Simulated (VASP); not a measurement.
# SrAl2H2 (P-3m1) in VASP: single point with r2SCAN

Aim: the single point of SrAl2H2 with r2SCAN.

Program: VASP 6.6.1. These are calculated values, not measurements. Logs are shortened: lines on timing, memory, paths and dates and some standing lists are left out, and cuts for length are marked.

### 1 The cell of the first run

The structure is trigonal, space group P-3m1 (No. 164). The conventional cell has a = 4.887 Å, b = 4.887 Å, c = 5.099 Å, α = 90.00°, β = 90.00°, γ = 120.00°. Within 4.0 Å of Sr (site symmetry -3m) lie 6 H at 2.87 Å and 12 Al at 3.67 to 3.95 Å. Al (site symmetry 3m) has 1 H at 1.84 Å within 2.4 Å. Within 2.4 Å of H (site symmetry 3m) lie 1 Al at 1.84 Å.

### 2 Single point, r2SCAN (strain +0.080 along x and y, +0.080 along z)

File POSCAR:

```
SrAl2H2
1.0
    4.8873217741      0.0000000000      0.0000000000
   -2.4436608870      4.2325448128      0.0000000000
    0.0000000000      0.0000000000      5.0991120000
Sr Al H
1 2 2
Direct
    0.0000000000      0.0000000000      0.0000000000
    0.3333333333      0.6666666667      0.4589000000
    0.6666666667      0.3333333333      0.5411000000
    0.3333333333      0.6666666667      0.0976000000
    0.6666666667      0.3333333333      0.9024000000
```

File INCAR.step1:

```
SYSTEM = SrAl2H2
PREC     = Accurate       ! precision mode
ENCUT    = 520            ! plane-wave cutoff, eV
ISMEAR   = 0              ! smearing method
SIGMA    = 0.15           ! smearing width, eV
LREAL    = .FALSE.        ! projectors in reciprocal space
LASPH    = .TRUE.         ! aspherical terms in the spheres
NELM     = 80             ! most SCF steps
NBANDS   = 17             ! bands
GGA      = PE             ! functional
ALGO     = Normal         ! electronic algorithm
EDIFF    = 1E-4           ! SCF threshold, eV
LWAVE    = .TRUE.         ! write WAVECAR
LCHARG   = .FALSE.        ! write CHGCAR
```

File INCAR.step2:

```
SYSTEM = SrAl2H2
PREC     = Accurate       ! precision mode
ENCUT    = 520            ! plane-wave cutoff, eV
EDIFF    = 1E-6           ! SCF threshold, eV
ISMEAR   = 0              ! smearing method
SIGMA    = 0.15           ! smearing width, eV
LREAL    = .FALSE.        ! projectors in reciprocal space
LASPH    = .TRUE.         ! aspherical terms in the spheres
NELM     = 80             ! most SCF steps
ALGO     = Normal         ! electronic algorithm
ISIF     = 2              ! what is computed and relaxed
LWAVE    = .FALSE.        ! write WAVECAR
LCHARG   = .FALSE.        ! write CHGCAR
METAGGA  = R2SCAN         ! meta-GGA
LMIXTAU  = .TRUE.       
NBANDS   = 17             ! bands
ISTART   = 1
```

File KPOINTS:

```
Automatic mesh
0
G
  12 12 10
  0 0 0
```

Potentials or basis: VASP PAW PBE potentials, release 64 (Sr_sv, Al, H).

The run is started by

```
$ cat potpaw_PBE.64/Sr_sv/POTCAR potpaw_PBE.64/Al/POTCAR potpaw_PBE.64/H/POTCAR > POTCAR
$ cp INCAR.step1 INCAR
$ mpirun -np 1 vasp_std > vasp.out
$ cp INCAR.step2 INCAR
$ mpirun -np 1 vasp_std > vasp.out
```

OUTCAR:

```text
SYSTEM = SrAl2H2
   PREC = Accurate
   ENCUT = 520
   EDIFF = 1E-6
   ISMEAR = 0
   LREAL = .FALSE.
   LASPH = .TRUE.
   NELM = 80
   ISIF = 2
   METAGGA = R2SCAN
   ISTART = 1

 ion  position               nearest neighbor table
   1  0.000  0.000  0.000-   4 2.87   5 2.87   4 2.87   5 2.87   5 2.87   4 2.87   2 3.67   3 3.67
                             2 3.67   3 3.67   2 3.67   3 3.67   3 3.95   2 3.95   2 3.95   3 3.95
   2  0.333  0.667  0.459-   4 1.84   3 2.85   3 2.85   3 2.85   1 3.67   1 3.67   1 3.67   1 3.95
                             1 3.95   1 3.95
   3  0.667  0.333  0.541-   5 1.84   2 2.85   2 2.85   2 2.85   1 3.67   1 3.67   1 3.67   1 3.95
                             1 3.95   1 3.95
   4  0.333  0.667  0.098-   2 1.84   1 2.87   1 2.87   1 2.87
   5  0.667  0.333  0.902-   3 1.84   1 2.87   1 2.87   1 2.87

  LATTYP: Found a hexagonal cell.
 ALAT       =     4.8873217741
 C/A-ratio  =     1.0433346188

  Lattice vectors:

 A1 = (   4.8873217741,   0.0000000000,   0.0000000000)
 A2 = (  -2.4436608870,   4.2325448128,   0.0000000000)
 A3 = (   0.0000000000,   0.0000000000,   5.0991120000)

Analysis of symmetry for initial positions (statically):
=====================================================================
 Subroutine PRICEL returns:
 Original cell was already a primitive cell.

 Routine SETGRP: Setting up the symmetry group for a
 hexagonal supercell.

 Subroutine GETGRP returns: Found 12 space group operations
 (whereof 12 operations were pure point group operations)
 out of a pool of 24 trial point group operations.

The static configuration has the point symmetry D_3d.

Analysis of symmetry for dynamics (positions and initial velocities):
=====================================================================
 Subroutine PRICEL returns:
 Original cell was already a primitive cell.

 Routine SETGRP: Setting up the symmetry group for a
 hexagonal supercell.

 Subroutine GETGRP returns: Found 12 space group operations
 (whereof 12 operations were pure point group operations)
 out of a pool of 24 trial point group operations.

The dynamic configuration has the point symmetry D_3d.

 Subroutine INISYM returns: Found 12 space group operations
 (whereof 12 operations are pure point group operations),
 and found     1 'primitive' translations

----------------------------------------------------------------------------------------

                                     Primitive cell

  volume of cell :     105.4793

  direct lattice vectors                    reciprocal lattice vectors
     4.887321774  0.000000000  0.000000000     0.204611042  0.118132240  0.000000000
    -2.443660887  4.232544813  0.000000000     0.000000000  0.236264480  0.000000000
     0.000000000  0.000000000  5.099112000     0.000000000  0.000000000  0.196112578

  length of vectors
     4.887321774  4.887321774  5.099112000     0.236264480  0.236264480  0.196112578

  position of ions in fractional coordinates (direct lattice)
     0.000000000  0.000000000  0.000000000
     0.333333333  0.666666667  0.458900000
     0.666666667  0.333333333  0.541100000
     0.333333333  0.666666667  0.097600000
     0.666666667  0.333333333  0.902400000

  ion indices of the primitive-cell ions
   primitive index   ion index
                 1           1
                 2           2
                 3           3
                 4           4
                 5           5

----------------------------------------------------------------------------------------

 KPOINTS: Automatic mesh

Automatic generation of k-mesh.
 Grid dimensions read from file:
 generate k-points for:   12   12   10

 Generating k-lattice:

  Cartesian coordinates                     Fractional coordinates (reciprocal lattice)
     0.017050920  0.009844353  0.000000000     0.083333333 -0.000000000  0.000000000
     0.000000000  0.019688707  0.000000000     0.000000000  0.083333333  0.000000000
     0.000000000  0.000000000  0.019611258     0.000000000  0.000000000  0.100000000

  Length of vectors
     0.019688707  0.019688707  0.019611258

  Shift w.r.t. Gamma in fractional coordinates (k-lattice)
     0.000000000  0.000000000  0.000000000

 Subroutine IBZKPT returns following result:
 ===========================================

 Found    162 irreducible k-points:

 Following reciprocal coordinates:
            Coordinates               Weight
  0.000000  0.000000  0.000000      1.000000
  0.083333 -0.000000  0.000000      6.000000
  0.166667 -0.000000  0.000000      6.000000
  0.250000 -0.000000  0.000000      6.000000
  0.333333 -0.000000  0.000000      6.000000
  0.416667  0.000000  0.000000      6.000000
[... 16 lines left out ...]
  0.166667 -0.000000  0.100000      6.000000
  0.000000  0.166667  0.100000      6.000000
 [... further k-points ...]
   k-points           NKPTS =    162   k-points in BZ     NKDIM =    162   number of bands    NBANDS=     17
   number of dos      NEDOS =    301   number of ions     NIONS =      5
   total plane-waves  NPLWV =  51840
   dimension x,y,z NGX =    36 NGY =   36 NGZ =   40
   dimension x,y,z NGXF=    72 NGYF=   72 NGZF=   80
   ions per type =               1   2   2
   NGX,Y,Z   is equivalent  to a cutoff of  12.25, 12.25, 13.04 a.u.
   NGXF,Y,Z  is equivalent  to a cutoff of  24.49, 24.49, 26.08 a.u.
 SYSTEM =  SrAl2H2
   PREC   = accura    normal or accurate (medium, high low for compatibility)
   ISTART =      1    job   : 0-new  1-cont  2-samecut
   ICHARG =      0    charge: 1-file 2-atom 10-const
   ISPIN  =      1    spin polarized calculation?
   LNONCOLLINEAR =      F non collinear calculations
   LSORBIT =      F    spin-orbit coupling
   LASPH  =      T    aspherical Exc in radial PAW
   ENCUT  =  520.0 eV  38.22 Ry    6.18 a.u.   9.09  9.09  9.48*2*pi/ulx,y,z
   NELM   =     80;   NELMIN=  2; NELMDL=  0     # of ELM steps
   EDIFF  = 0.1E-05   stopping-criterion for ELM
   LREAL  =      F    real-space projection
   EDIFFG = 0.1E-04   stopping-criterion for IOM
   NSW    =      0    number of steps for IOM
   IBRION =     -1    ionic relax: 0-MD 1-quasi-New 2-CG
   NFREE  =      0    steps in history (QN), initial steepest desc. (CG)
   ISIF   =      2    stress and relaxation
   ISYM   =      2    0-nonsym 1-usesym 2-fastsym
   POTIM  = 0.5000    time-step for ionic-motion
   TEBEG  =    0.0;   TEEND  =   0.0 temperature during run
   PSTRESS=    0.0 pullay stress
   NELECT =      18.0000    total number of electrons
   NUPDOWN=      -1.0000    fix difference up-down
   EMIN   =  10.00;   EMAX   =-10.00  energy-range for DOS
   EFERMI =   0.00;   METHOD = LEGACY
   ISMEAR =     0;   SIGMA  =   0.15  broadening in eV -4-tet -1-fermi 0-gaus
   EFERMI_NEDOS =   21; number of points for ismear=-14 and -15
   IALGO  =     38    algorithm
   IMIX   =      4    mixing-type and parameters
     AMIX     =   0.40;   BMIX     =  1.00
     AMIX_MAG =   1.60;   BMIX_MAG =  1.00
  volume/ion in A,a.u.               =      21.10       142.36
  Fermi-wavevector in a.u.,A,eV,Ry     =   0.908050  1.715967 11.218761  0.824556
  Thomas-Fermi vector in A             =   2.031931
   LORBIT       =      0    0 simple, 1 ext, 2 COOP (PROOUT), +10 PAW based schemes
   METAGGA = R2SCAN    functional components
   LHFCALC =     F    Hartree Fock is set to
   AEXX    =    0.0000 exact exchange contribution
   IVDW    =     0    specifies the selected vdW correction
   LEPSILON=     F    determine dielectric tensor
   LRPA    =     F    only Hartree local field effects (RPA)
 non-spin polarized calculation
 Gauss-broadening in eV      SIGMA  =   0.15
  energy-cutoff  :      520.00
  volume of cell :      105.48
 maximum number of plane-waves:      2871
   NGX = 19   NGY = 19   NGZ = 19

 number of electron      17.9999999 magnetization

 Free energy of the ion-electron system (eV)
  ---------------------------------------------------
  ext. energy  EPLUGINS =         0.00000000
  ---------------------------------------------------
  free energy    TOTEN  =       -36.69201019 eV

  energy without entropy =      -36.69019683  energy(sigma->0) =      -36.69110351

 E-fermi :   2.9918     XC(G=0):  -8.6144

 val. band max:        2.8638328315   @ k =   0.0833  -0.0000   0.5000
 cond. band min:       3.0083409149   @ k =   0.0000   0.0000   0.4000
 fundamental gap:      0.1445080833
 Fermi energy:         2.9917733167

 k-point     1 :       0.0000    0.0000    0.0000
  band No.  band energies     occupation
      1     -35.1829      2.00000
      2     -16.5301      2.00000
      3     -16.4880      2.00000
      4     -16.4880      2.00000
      5      -5.3717      2.00000
      6      -1.5129      2.00000
[... 9 lines left out ...]
     16       6.8786      0.00000
     17       6.8786      0.00000

 k-point     2 :       0.0833   -0.0000    0.0000
  band No.  band energies     occupation
      1     -35.1828      2.00000
      2     -16.5297      2.00000
      3     -16.4912      2.00000
      4     -16.4887      2.00000
      5      -5.3154      2.00000
      6      -1.5924      2.00000
[... 9 lines left out ...]
     16       6.6809      0.00000
     17       6.9957      0.00000

 k-point     3 :       0.1667   -0.0000    0.0000
  band No.  band energies     occupation
      1     -35.1826      2.00000
      2     -16.5286      2.00000
      3     -16.4998      2.00000
      4     -16.4904      2.00000
      5      -5.1500      2.00000
      6      -1.8159      2.00000
[... 9 lines left out ...]
     16       6.9848      0.00000
     17       7.3837      0.00000

 k-point     4 :       0.2500   -0.0000    0.0000
  band No.  band energies     occupation
      1     -35.1822      2.00000
      2     -16.5271      2.00000
      3     -16.5116      2.00000
      4     -16.4927      2.00000
      5      -4.8859      2.00000
      6      -2.1475      2.00000
[... 9 lines left out ...]
     16       7.3557      0.00000
     17       8.0392      0.00000
[... 343 lines left out ...]
      1     -35.1828      2.00000
      2     -16.5315      2.00000
      3     -16.4910      2.00000
      4     -16.4885      2.00000
      5      -5.2610      2.00000
      6      -1.7689      2.00000
[... 9 lines left out ...]
     16       6.6913      0.00000
     17       7.0585      0.00000

 k-point    23 :       0.1667   -0.0000    0.1000
  band No.  band energies     occupation
      1     -35.1825      2.00000
      2     -16.5304      2.00000
      3     -16.4997      2.00000
      4     -16.4902      2.00000
      5      -5.0961      2.00000
      6      -1.9324      2.00000
[... 9 lines left out ...]
     16       6.8913      0.00000
     17       7.2991      0.00000

 k-point    24 :       0.0000    0.1667    0.1000
  band No.  band energies     occupation
      1     -35.1825      2.00000
      2     -16.5303      2.00000
      3     -16.4997      2.00000
      4     -16.4902      2.00000
      5      -5.0985      2.00000
      6      -1.9097      2.00000
[... 9 lines left out ...]
     16       7.0314      0.00000
     17       7.1485      0.00000

 [... further k-points ...]

------------------------ aborting loop because EDIFF is reached ----------------------------------------

  FORCE on cell =-STRESS in cart. coord.  units (eV):
  Direction    XX          YY          ZZ          XY          YZ          ZX
  --------------------------------------------------------------------------------------
  -------------------------------------------------------------------------------------
  Total       -5.3760716     -5.3760716     -5.2299761     -0.0000000      0.0000000      0.0000000
  in kB      -81.6598497    -81.6598497    -79.4407317     -0.0000000      0.0000000      0.0000000
  external PRESSURE =     -80.9201437 kB  Pullay stress =       0.0000000 kB

 VOLUME and BASIS-vectors are now :
 -----------------------------------------------------------------------------
  energy-cutoff  :      520.00
  volume of cell :      105.48
      direct lattice vectors                 reciprocal lattice vectors
     4.887321774  0.000000000  0.000000000     0.204611042  0.118132240  0.000000000
    -2.443660887  4.232544813  0.000000000     0.000000000  0.236264480  0.000000000
     0.000000000  0.000000000  5.099112000     0.000000000  0.000000000  0.196112578

 POSITION                                       TOTAL-FORCE (eV/Angst)
 -----------------------------------------------------------------------------------
      0.00000      0.00000      0.00000         0.000000      0.000000      0.000000
     -0.00000      2.82170      2.33998        -0.000000      0.000000     -0.504557
      2.44366      1.41085      2.75913         0.000000     -0.000000      0.504557
     -0.00000      2.82170      0.49767         0.000000     -0.000000      0.715464
      2.44366      1.41085      4.60144         0.000000      0.000000     -0.715464
 -----------------------------------------------------------------------------------
    total drift:                               -0.000000      0.000000     -0.000000

  FREE ENERGIE OF THE ION-ELECTRON SYSTEM (eV)
  ---------------------------------------------------
  free  energy   TOTEN  =       -36.6920101918 eV

  energy  without entropy=      -36.6901968252  energy(sigma->0) =      -36.69110351
```

It took 10 min on 1 thread of Intel Xeon Platinum 8559C (Emerald Rapids), shared host; peak memory 0.45 GiB.

What came out:

```yaml
Free_energy: -36.6920 eV
Pressure: -8.1 GPa
Largest_force: 0.715 eV/Å
Band_gap_on_the_k_mesh: zero (bands 9 and 10 overlap by 0.09 eV)
```

Forces on the atoms (eV/Å):
```
Sr   0.000  0.000  0.000
Al   0.000  0.000 -0.505
Al   0.000  0.000  0.505
H    0.000  0.000  0.715
H    0.000  0.000 -0.715
```

Caveat: the cell differs from its parent crystal (strain +0.080 along x and y, +0.080 along z); the cell stands under tension; the PAW data sets were made with another functional, which shifts forces and pressure a little.
